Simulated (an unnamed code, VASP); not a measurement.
# ZrO2 (Cubic zirconia) in two plane-wave programs, part 2 of 2

Aim: how closely do two programs agree when they are given the same cell, functional and k mesh? The cell is taken from a series of runs on this material, whose earlier steps may have relaxed, scaled, displaced or heated it; both programs get it as it stands.

VASP 6.6.1 and the unnamed code.

So far: The structure; VASP: zone-centre phonons, LDA.

### 2. VASP: zone-centre phonons, LDA (continued)

Level of this step: LDA; plane waves and PAW (O, Zr_sv) (VASP).

Numbers of over 12 decimals in the logs are rounded to 6 here.

Parts of OUTCAR (step 2):

```text
ion  position               nearest neighbor table
   1  0.252  0.252  0.252-   3 2.15   3 2.20   3 2.20   3 2.20
   2  0.748  0.748  0.748-   3 2.15   3 2.20   3 2.20   3 2.20
   3  0.000  0.000  0.000-   1 2.15   2 2.15   2 2.20   1 2.20   2 2.20   2 2.20   1 2.20   1 2.20

  LATTYP: Found a trigonal (rhomboedric) cell.
 ALAT       =     3.5232867823
 COS(alpha) =     0.4706155258

 Subroutine GETGRP returns: Found 12 space group operations
 (whereof 12 operations were pure point group operations)

The static configuration has the point symmetry D_3d.

 Found     65 irreducible k-points:

   k-points           NKPTS =     65   k-points in BZ     NKDIM =     65   number of bands    NBANDS=     18

   dimension x,y,z NGX =    28 NGY =   28 NGZ =   28
   dimension x,y,z NGXF=    56 NGYF=   56 NGZF=   56

   ENCUT  =  600.0 eV  44.10 Ry    6.64 a.u.   7.04  7.04  7.04*2*pi/ulx,y,z

   NELECT =      24.0000    total number of electrons

 k-points in reciprocal lattice and weights: Automatic mesh
   0.00000000  0.00000000  0.00000000       0.002
   0.12500000  0.00000000  0.00000000       0.012
   0.25000000  0.00000000  0.00000000       0.012
   0.37500000  0.00000000  0.00000000       0.012
   0.50000000  0.00000000  0.00000000       0.006
   0.12500000  0.12500000  0.00000000       0.012
   0.25000000  0.12500000  0.00000000       0.023
   0.37500000  0.12500000  0.00000000       0.023
   0.50000000  0.12500000  0.00000000       0.023
[...]
-0.37500000  0.50000000  0.37500000       0.012
   0.50000000  0.50000000  0.50000000       0.002

 average (electrostatic) potential at core
       1 -67.4556       2 -67.4556       3 -75.3361

  Total       -0.7547195     -0.7547195     -0.7547195      0.4144421      0.4144421      0.4144421
  in kB      -37.4836917    -37.4836917    -37.4836917     20.5835689     20.5835689     20.5835689
  external PRESSURE =     -37.4836917 kB  Pullay stress =       0.0000000 kB

  energy-cutoff  :      600.00
  volume of cell :       32.26
      direct lattice vectors                 reciprocal lattice vectors
    -0.072691940  2.490809671  2.490809671    -0.192157455  0.197933972  0.197933972
     2.490809671 -0.072691940  2.490809671     0.197933972 -0.192157455  0.197933972
     2.490809671  2.490809671 -0.072691940     0.197933972  0.197933972 -0.192157455

 POSITION                                       TOTAL-FORCE (eV/Angst)
 -----------------------------------------------------------------------------------
      1.23936      1.23936      1.23936         0.004493      0.004493      0.004493
      3.66956      3.66956      3.66956        -0.004493     -0.004493     -0.004493
      0.00000      0.00000      0.00000         0.000000      0.000000     -0.000000
 -----------------------------------------------------------------------------------
    total drift:                                0.000000      0.000000     -0.000000

 MACROSCOPIC STATIC DIELECTRIC TENSOR (including local field effects in DFT)
 ------------------------------------------------------
           5.833578     0.049050     0.049050
           0.049050     5.833578     0.049050
           0.049050     0.049050     5.833578
 ------------------------------------------------------

 PIEZOELECTRIC TENSOR (including local field effects)  for field in x, y, z        (C/m^2)
          XX          YY          ZZ          XY          YZ          ZX
  --------------------------------------------------------------------------------
  x     0.00000     0.00000     0.00000     0.00000     0.00000     0.00000
  y     0.00000     0.00000     0.00000     0.00000     0.00000     0.00000
  z     0.00000     0.00000     0.00000     0.00000     0.00000     0.00000

 BORN EFFECTIVE CHARGES (including local field effects) (in |e|, cummulative output)
 ---------------------------------------------------------------------------------
 ion    1
    1    -2.86750    -0.04058    -0.04058
    2    -0.04058    -2.86750    -0.04058
    3    -0.04058    -0.04058    -2.86750
 ion    2
    1    -2.86750    -0.04058    -0.04058
    2    -0.04058    -2.86750    -0.04058
    3    -0.04058    -0.04058    -2.86750
 ion    3
    1     5.73500     0.08115     0.08115
    2     0.08115     5.73500     0.08115
    3     0.08115     0.08115     5.73500

 Eigenvectors and eigenvalues of the dynamical matrix
 ----------------------------------------------------

   1 f  =   17.247694 THz   108.370457 2PiTHz  575.321143 cm-1    71.330699 meV
             X         Y         Z           dx          dy          dz
      1.239364  1.239364  1.239364    -0.408248   -0.408248   -0.408248
      3.669564  3.669564  3.669564     0.408248    0.408248    0.408248
      0.000000  0.000000  0.000000    -0.000000    0.000000    0.000000

   2 f  =   16.959627 THz   106.560482 2PiTHz  565.712279 cm-1    70.139352 meV
             X         Y         Z           dx          dy          dz
      1.239364  1.239364  1.239364     0.465882   -0.528264    0.062382
      3.669564  3.669564  3.669564    -0.465882    0.528264   -0.062382
      0.000000  0.000000  0.000000     0.000000   -0.000000    0.000000

   3 f  =   16.959627 THz   106.560482 2PiTHz  565.712279 cm-1    70.139352 meV
             X         Y         Z           dx          dy          dz
      1.239364  1.239364  1.239364     0.341010    0.232961   -0.573970
      3.669564  3.669564  3.669564    -0.341010   -0.232961    0.573970
      0.000000  0.000000  0.000000    -0.000000    0.000000   -0.000000

   4 f  =    8.452016 THz    53.105580 2PiTHz  281.928892 cm-1    34.954712 meV
             X         Y         Z           dx          dy          dz
      1.239364  1.239364  1.239364    -0.350820   -0.350820   -0.350820
      3.669564  3.669564  3.669564    -0.350820   -0.350820   -0.350820
      0.000000  0.000000  0.000000     0.295269    0.295269    0.295269

   5 f  =    7.027854 THz    44.157309 2PiTHz  234.423974 cm-1    29.064855 meV
             X         Y         Z           dx          dy          dz
      1.239364  1.239364  1.239364     0.488907   -0.173875   -0.315032
      3.669564  3.669564  3.669564     0.488907   -0.173875   -0.315032
      0.000000  0.000000  0.000000    -0.413017    0.146885    0.266132

   6 f  =    7.027854 THz    44.157309 2PiTHz  234.423974 cm-1    29.064855 meV
             X         Y         Z           dx          dy          dz
      1.239364  1.239364  1.239364    -0.081497    0.464154   -0.382657
      3.669564  3.669564  3.669564    -0.081497    0.464154   -0.382657
      0.000000  0.000000  0.000000     0.068847   -0.392107    0.323260

   7 f/i=    0.017915 THz     0.112565 2PiTHz    0.597589 cm-1     0.074092 meV
             X         Y         Z           dx          dy          dz
      1.239364  1.239364  1.239364     0.208786    0.208786    0.208786
      3.669564  3.669564  3.669564     0.208786    0.208786    0.208786
      0.000000  0.000000  0.000000     0.496135    0.496135    0.496135

   8 f/i=    0.026350 THz     0.165565 2PiTHz    0.878957 cm-1     0.108977 meV
             X         Y         Z           dx          dy          dz
      1.239364  1.239364  1.239364     0.202043    0.086409   -0.288452
      3.669564  3.669564  3.669564     0.202043    0.086409   -0.288452
      0.000000  0.000000  0.000000     0.478335    0.204572   -0.682907

   9 f/i=    0.026350 THz     0.165565 2PiTHz    0.878957 cm-1     0.108977 meV
             X         Y         Z           dx          dy          dz
      1.239364  1.239364  1.239364    -0.216426    0.283187   -0.066761
      3.669564  3.669564  3.669564    -0.216426    0.283187   -0.066761
      0.000000  0.000000  0.000000    -0.512386    0.670443   -0.158057

 MACROSCOPIC STATIC DIELECTRIC TENSOR IONIC CONTRIBUTION
 ------------------------------------------------------
          34.150235    -3.043796    -3.043796
          -3.043796    34.150235    -3.043796
          -3.043796    -3.043796    34.150235
 ------------------------------------------------------

 ELASTIC MODULI CONTR FROM IONIC RELAXATION (kBar)
 Direction    XX          YY          ZZ          XY          YZ          ZX
 --------------------------------------------------------------------------------
 XX         -15.7209    -14.5867    -14.5867    -52.7591    -37.3693    -51.7998
 YY         -14.5867    -15.7209    -14.5867    -51.7998    -52.7591    -37.3693
 ZZ         -14.5867    -14.5867    -15.7209    -37.3693    -51.7998    -52.7591
 XY         -52.7591    -51.7998    -37.3693   -280.6331    -84.0282    -84.0282
 YZ         -37.3693    -52.7591    -51.7998    -84.0282   -280.6331    -84.0282
 ZX         -51.7998    -37.3693    -52.7591    -84.0282    -84.0282   -280.6331
 --------------------------------------------------------------------------------

 PIEZOELECTRIC TENSOR IONIC CONTR  for field in x, y, z        (C/m^2)
          XX          YY          ZZ          XY          YZ          ZX
  --------------------------------------------------------------------------------
  x    -0.00000     0.00000    -0.00000     0.00000    -0.00000    -0.00000
  y    -0.00000    -0.00000     0.00000    -0.00000     0.00000     0.00000
  z     0.00000     0.00000     0.00000     0.00000     0.00000     0.00000
```

### 3. The unnamed code: zone-centre phonons, LDA

The unnamed code runs on its PAW soft_1 files.

The same cell, functional (in two slightly different forms) and mesh now go to the unnamed code, which takes its cutoff from its data sets.

input.yaml reads:

```yaml
crystal:
  lattice:
    - [-0.0726919399, 2.4908096708, 2.4908096708]
    - [2.4908096708, -0.0726919399, 2.4908096708]
    - [2.4908096708, 2.4908096708, -0.0726919399]
  atoms:
    - { symbol: O, position: [0.2524713594, 0.2524713594, 0.2524713594] }
    - { symbol: O, position: [0.7475286406, 0.7475286406, 0.7475286406] }
    - { symbol: Zr, position: [0.0, 0.0, 0.0] }
kpoints:
  mp_grid: { grid: [8, 8, 8] }
hamiltonian:
  xc: lda
  pseudopotentials: { kind: paw, paw: { folder: soft_1 }, xc_functional: pbe }
scf:
  occupations: { method: fixed }
output:
  eigenvalues: true
phonons:
  method: dfpt
  dielectric: true
  rigid_motions: translations
```

Run with:

```console
dft run input.yaml --threads 4 --pin off --max-ram 10240MiB --backend cpu --events-out ev --progress --plain --runs-dir out
```

The program printed:

```text
Engine: dft, x86_64-unknown-linux-gnu
Pseudopotentials: kind: paw
Pseudopotential: O, paw, valence charge 6, recommended cutoff 420 eV (normal), soft_1/O.paw
Pseudopotential: Zr, paw, valence charge 12, recommended cutoff 420 eV (normal), soft_1/Zr.paw
Functional definition: SPW92
  exchange = slater_x
  correlation = pw_c
Crystal: 3 atoms, lattice volume = 32.259 Å³
Basis set: ecut = 420 eV, 615 PW (Γ), exchange–correlation on 48×48×48 points (8 copies of the dense FFT grid, shifted against one another)
Bands: 16, of which v1, the nominal top of the filled ones, is band 12 counted from 1 (11 counted from 0)
Symmetry: 12 space group operations
k-points: 150 of 512 (irreducible under 2 space group operations, time reversal used)
Non-local potential: O, projectors of the file, l = 0: 2, l = 1: 2, l = 2: 1
Non-local potential: Zr, projectors of the file, l = 0: 3, l = 1: 2, l = 2: 2, l = 3: 1
PAW form: soft (Blöchl's): semilocal exchange-correlation on the pseudo side does not see the compensation charge
PAW frozen core: O, regenerated for the run's functional, and the local potential with it (the file was generated under x = pbe(κ = 0.804, μ = 0.219515), c = pbe(β = 0.066725))
PAW frozen core: Zr, regenerated for the run's functional, and the local potential with it (the file was generated under x = pbe(κ = 0.804, μ = 0.219515), c = pbe(β = 0.066725))
PAW one-centre angular grid: O, 110 points (default); XC on 64 Gauss nodes
PAW one-centre angular grid: Zr, 590 points (default); XC on 64 Gauss nodes
Initial density: superposition of atomic densities (chi_scale 0.1, normalization cell, long waves kept (reshape's long-wave potential 0.00 eV rms))
Initial wavefunctions: pseudopotential atomic-orbital guess
Functional: x = slater, c = lda
SCF iter   1: F=—  HF=-5193.712215 eV  |F-HF|=—  |Δ(HF+E_count)|=         —  Δρ=5.45e-2  dr2=8.78e-1  ethr=3.10e-3  ⟨swp⟩=4.0  Hψ=10597  notcnv=0  defer=300
preconditioner: auto → none  [insulator: Δε(μ)=3.676 eV  Ē_g=17.464 eV  n_scr=14 (ndim 8)  ℏωp=30.7 eV  f_vac=0.000  ε∞_Penn≈4.1]
SCF iter   2: F=—  HF=-5193.576937 eV  |F-HF|=—  |Δ(HF+E_count)|=   1.35e-1  Δρ=3.47e-2  dr2=2.04e-1  ethr=3.10e-3  ⟨swp⟩=2.8  Hψ=5006  notcnv=0  defer=300
SCF iter   3: F=—  HF=-5193.573107 eV  |F-HF|=—  |Δ(HF+E_count)|=   3.83e-3  Δρ=1.71e-2  dr2=1.07e-1  ethr=8.50e-4  ⟨swp⟩=2.0  Hψ=3841  notcnv=0  defer=300
SCF iter   4: F=—  HF=-5193.554560 eV  |F-HF|=—  |Δ(HF+E_count)|=   1.85e-2  Δρ=2.53e-3  dr2=9.41e-4  ethr=4.45e-4  ⟨swp⟩=2.0  Hψ=3626  notcnv=0  defer=300
SCF iter   5: F=—  HF=-5193.554972 eV  |F-HF|=—  |Δ(HF+E_count)|=   4.11e-4  Δρ=3.12e-4  dr2=1.28e-5  ethr=3.92e-6  ⟨swp⟩=2.0  Hψ=4617  notcnv=0  defer=300
SCF iter   6: F=—  HF=-5193.554977 eV  |F-HF|=—  |Δ(HF+E_count)|=   4.99e-6  Δρ=8.16e-5  dr2=2.83e-6  ethr=5.35e-8  ⟨swp⟩=2.0  Hψ=4067  notcnv=0  defer=28
SCF iter   7: F=—  HF=-5193.554975 eV  |F-HF|=—  |Δ(HF+E_count)|=   1.34e-6  Δρ=1.68e-5  dr2=1.23e-7  ethr=1.18e-8  ⟨swp⟩=3.0  Hψ=4424  notcnv=0  defer=3
SCF iter   8: F=—  HF=-5193.554975 eV  |F-HF|=—  |Δ(HF+E_count)|=   5.38e-8  Δρ=2.08e-6  dr2=1.17e-9  ethr=5.12e-10  ⟨swp⟩=2.9  Hψ=4611  notcnv=0
SCF iter   9: F=-5193.554975 eV  HF=-5193.554975 eV  |F-HF|=9.09e-12  |Δ(HF+E_count)|=  1.31e-10  Δρ=2.22e-7  dr2=1.29e-11  ethr=1.00e-12  ⟨swp⟩=7.4  Hψ=13317  notcnv=0
SCF 1 converged in 9 iterations: F = -5193.554975 eV  dr2 = 1.29e-11
  greatest PAW one-centre occupation: 0.994 electrons in one spin orbital (limit 2), on the Zr atom at site 2 (counted from 0), in its partial waves of l = 0
NSCF: frozen V_eff on 5 k-points
DFPT response loops at Γ: preconditioner auto → none (the input reference at scf.mixing.eps_inf says where Resta's filter doesn't serve); β = 0.50; Broyden in place of MSR1
SCF converged after 9 iterations
Free energy (F): -5193.554975 eV
Harris-Foulkes:  -5193.554975 eV  (|F-HF|=9.09e-12)
Internal energy: -5193.554975 eV  (E = F + TS)
E sigma→0 (E₀):  -5193.554975 eV
Fermi energy:    12.086014 eV
--- Per-component energies (eV) ---
  E_band       = -60.340601
  E_kinetic    = 654.925801
  E_local      = -1098.403054  (includes V_loc(G=0)·N_el)
  E_nonlocal   = 184.320098
  E_hartree    = 375.410964
  E_xc         = -296.793245
  E_vxc        = -366.665995  (∫ρ·V_xc dr)
  E_paw        = -3161.687749  (= ΣΔE_a)
  E_vpaw       = -185.340980  (= ΣTr[D̂ρ^β])
  E_aug_tail   = 0.001592  (compensation charges beyond the density's cutoff)
  E_ewald      = -1851.893625
  E_core_change = 0.564243  (= ΣΔE_core)
  E_smearing   = -0.000000  (= −TS)
  E_closure    = 0.000000  (closes the sum)
  Σ components = -5193.554975   (vs F -5193.554975, Δ=0.00e0)
--- Band table (eV; the first three rows and the last of 150) ---
  k-point 0: bands = [... 8 lower, 6.8014, 11.4768, 11.5708, 11.5708, 15.4039, 15.4039, 18.6266, 21.6424]
  k-point 1: bands = [... 8 lower, 7.0970, 11.1590, 11.2529, 11.2659, 15.6787, 15.7184, 19.0964, 21.0832]
  k-point 2: bands = [... 8 lower, 8.1152, 10.4279, 10.7162, 10.7934, 16.0404, 16.2014, 18.9655, 20.9054]
  k-point 149: bands = [... 8 lower, 9.5076, 9.5133, 10.4561, 10.4561, 16.1740, 16.1740, 18.8294, 20.7053]
--- Phonons (Γ-DFPT): 2 representative perturbations + reference, on 150 of 512 k-points (Σ response iterations 6) ---
  k mesh reduced under 2 symmetry operations, with k and −k counted as one. Each operation leaves every solved perturbation unchanged. A smaller set is not considered because the run solves the response to a homogeneous field
  ASR residual: 1.347e-4 → 0.000e0 eV/Å²; symmetrization residual: 5.580e-7 eV/Å²
  ASR residual per site (eV/Å²): 6.12e-5 6.12e-5 1.35e-4
  Γ frequencies (cm⁻¹): 0.00 0.00 0.00 228.61 228.61 275.11 563.50 563.50 572.49
  ε∞ (high-frequency dielectric tensor):
        5.823133     0.047871     0.047871
        0.047871     5.823133     0.047871
        0.047871     0.047871     5.823133
  ε⁰ (static dielectric tensor: ions relaxed, cell fixed):
       41.945846    -3.225235    -3.225235
       -3.225235    41.945846    -3.225235
       -3.225235    -3.225235    41.945846
  ε⁰ − ε∞ (ionic part):
       36.122713    -3.273106    -3.273106
       -3.273106    36.122713    -3.273106
       -3.273106    -3.273106    36.122713
  softest optical mode at Γ: 228.61 cm⁻¹; the repairs (sum rule, projections) moved no ω² at Γ by more than (1.08 cm⁻¹)²
  Born effective charges Z* (e; rows j = field, columns β = displacement):
    site 0:
        -2.86756   -0.04026   -0.04026
        -0.04026   -2.86756   -0.04026
        -0.04026   -0.04026   -2.86756
    site 1:
        -2.86756   -0.04026   -0.04026
        -0.04026   -2.86756   -0.04026
        -0.04026   -0.04026   -2.86756
    site 2:
         5.73513    0.08053    0.08053
         0.08053    5.73513    0.08053
         0.08053    0.08053    5.73513
  Z* charge neutrality: 5.467e-6 e pre-enforcement
  k-mesh period / interband length: 28.2 Å / 1.40 Å = 20.07 at k = (0.0000, 0.0000, 0.0000), direct gap 3.833 eV — 14 or more, which is no proof of convergence
  optical modes at Γ without the LO–TO term, one row a degenerate level:
      ω (cm⁻¹)  modes    IR ((D/Å)²/amu)
        228.61      2            62.2809
        275.11      1            33.8581
        563.50      2             0.0000
        572.49      1             0.0000
  optical modes at Γ + LO–TO along q̂ = [1.0000, 0.0000, 0.0000]:
      ω (cm⁻¹)  modes    IR ((D/Å)²/amu)
        228.61      1            31.1404
        259.01      1            32.8190
[...]
optical modes at Γ + LO–TO along q̂ = [0.0000, 1.0000, 0.0000]:
      ω (cm⁻¹)  modes    IR ((D/Å)²/amu)
[...]
563.50      2             0.0000
        572.49      1             0.0000
        651.70      1            32.1795
  optical modes at Γ + LO–TO along q̂ = [0.0000, 0.0000, 1.0000]:
      ω (cm⁻¹)  modes    IR ((D/Å)²/amu)
        228.61      1            31.1404
        259.01      1            32.8190
        563.50      2             0.0000
        572.49      1             0.0000
        651.70      1            32.1795
```

Wall time 34 s (4 threads of Intel Xeon at 2.50GHz (Skylake/Cascade Lake), shared host); peak memory 0.59 GiB.

In the SCF lines HF is the Harris–Foulkes energy and dr2 the Hartree energy of the density residual, in eV; the loop may stop once dr2 is under the threshold and the program's other checks hold. Hψ counts applications of the Hamiltonian.

### 4. Differences

Known differences besides the potentials themselves: fixed occupations in the unnamed code, narrow Gaussian smearing in VASP; the cutoff is 420 eV in the unnamed code and 600 eV in VASP; VASP's log shows a relativistic correction to its local exchange, the unnamed code's none. Total energies have different zeros and are not compared.

The two programs side by side:

```csv
quantity,unnamed code,VASP,difference
ε∞ xx,5.82,5.83,-0.18 %
ε∞ yy,5.82,5.83,-0.18 %
ε∞ zz,5.82,5.83,-0.18 %
Born charge of O1 (mean of the diagonal) (e),-2.87,-2.87,0.00
Born charge of Zr3 (mean of the diagonal) (e),5.74,5.74,0.00
optical mode 1 to 2 (cm⁻¹),228.6,234.4,-2.48 %
optical mode 3 (cm⁻¹),275.1,281.9,-2.42 %
optical mode 4 to 5 (cm⁻¹),563.5,565.7,-0.39 %
optical mode 6 (cm⁻¹),572.5,575.3,-0.49 %
```

Modes are paired by rising frequency, not by their patterns, so a pair may set unlike modes beside each other; they are those without the splitting of longitudinal modes.

### 5. What came out

| Property | Result |
| --- | --- |
| r.m.s. difference of the optical zone-centre modes, each program's sorted by frequency (zone-centre phonons, LDA) | 4.7 cm⁻¹ |
| difference in optical mode 1 to 2 (zone-centre phonons, LDA) | -2.5 % |

**Reading.** The r.m.s. difference of the optical zone-centre modes, each program's sorted by frequency is 4.7 cm⁻¹ (zone-centre phonons, LDA). Among the rows given in per cent, the largest difference of the zone-centre phonons, LDA pair is in optical mode 1 to 2, -2.5 %. Such differences can come from data sets, numerical settings and the points named under the comparisons, not from the functional's error against experiment.

[Lines on the potential files, build, host, timing and source positions are cut from VASP's logs without a mark.]

[Logs are printed without paths, hosts, clocks, repeated set-up lines and the standing remarks that a program may print on its own settings, such as how far it seeks lower states.]

[Hosts, paths, dates, database ids (printed as entryN), source tags and the programs' standing remarks are cut or masked in the printed files.]

[VASP runs that did not converge can be left out without a line of their own.]
